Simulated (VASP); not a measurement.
# NiS: DFT+U run

NiS, P6_3/mmc (no. 194), 4 atoms in the cell. LDA, DFT+U; PAW potentials Ni, S (LDA set).

U: 5 eV on Ni d; Moments started: antiparallel; LDAUTYPE: 2.

## Input

INCAR:
```
  PREC = Accurate
  ENCUT = 700
  EDIFF = 1E-6
  NELM = 200
  ALGO = Normal
  ISMEAR = 0
  SIGMA = 0.05
  LREAL = F
  LASPH = T
  LMAXMIX = 4
  LORBIT = 11
  LWAVE = F
  LCHARG = F
  GGA = CA
  VOSKOWN = 1
  ISPIN = 2
  MAGMOM = 2 -2 0 0
  ISIF = 2
  AMIX = 0.2
  BMIX = 1E-4
  AMIX_MAG = 0.8
  BMIX_MAG = 1E-4
  LDAU = T
  LDAUTYPE = 2
  LDAUL = 2 -1
  LDAUU = 5 0
  LDAUJ = 0 0
  LDAUPRINT = 1
```

KPOINTS:
```
Automatic mesh
0
Gamma
  11 11 6
  0 0 0
```

POSCAR:
```
NiS
1.0
    3.4250000000      0.0000000000      0.0000000000
   -1.7125000000      2.9661370080      0.0000000000
    0.0000000000      0.0000000000      5.3400000000
Ni S
2 2
Direct
    0.0000000000      0.0000000000      0.5000000000
    0.0000000000      0.0000000000      0.0000000000
    0.6666666667      0.3333333333      0.7500000000
    0.3333333333      0.6666666667      0.2500000000
```

Commands:
```
cat potpaw_LDA.64/Ni/POTCAR potpaw_LDA.64/S/POTCAR > POTCAR
mpirun -np 4 vasp_std > vasp.out
```

## Result

- Gap (eV): 0.59
- Largest site moment (muB): 1.19

The moments started antiparallel.

Limits: The series keep one set of starting moments; the moments are antiparallel here, which needn't be the real order.

VASP 6.6.1 took 88 s on 4 cores (Intel Xeon Platinum 8488C (Sapphire Rapids)), a shared host.
